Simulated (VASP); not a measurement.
Here is a VASP 6.6.1 calculation.

INCAR

```
SYSTEM = YSb
ALGO = Normal ; EDIFF = 1E-6
ENCUT = 520 ; GGA = PE
ISIF = 2 ; ISMEAR = 0
LASPH = .TRUE. ; LCHARG = .TRUE.
LELF = .TRUE. ; LREAL = .FALSE.
LVHAR = .TRUE. ; LWAVE = .FALSE.
NELM = 80 ; PREC = Accurate
SIGMA = 0.013000000000000001
```

File KPOINTS:

```
k-points
0
G
  8 8 8
  0 0 0
```

The input POSCAR:

```
YSb
1.0
    0.0000000000      3.0950000000      3.0950000000
    3.0950000000      0.0000000000      3.0950000000
    3.0950000000      3.0950000000      0.0000000000
Sb Y
1 1
Direct
    0.0000000000      0.0000000000      0.0000000000
    0.5000000000      0.5000000000      0.5000000000
```

Potentials or basis: VASP PAW PBE potentials, release 64 (Sb, Y_sv).

Launch:

```bash
$ cat potpaw_PBE.64/Sb/POTCAR potpaw_PBE.64/Y_sv/POTCAR > POTCAR
$ mpirun -np 1 vasp_std > vasp.out
```

Question: What does it give for the pressure?

Answer: 0.5 GPa.

Question: Estimate the band gap on the k mesh.

Answer: None (metal or under the smearing width).

The run has no spin-orbit coupling, so splittings on Sb are missing.

The PBE single point behind this (2 atoms in its input) took 26 s (wall time) on one MPI rank of Intel Xeon Platinum 8259CL (Skylake/Cascade Lake). The host was shared with other jobs.
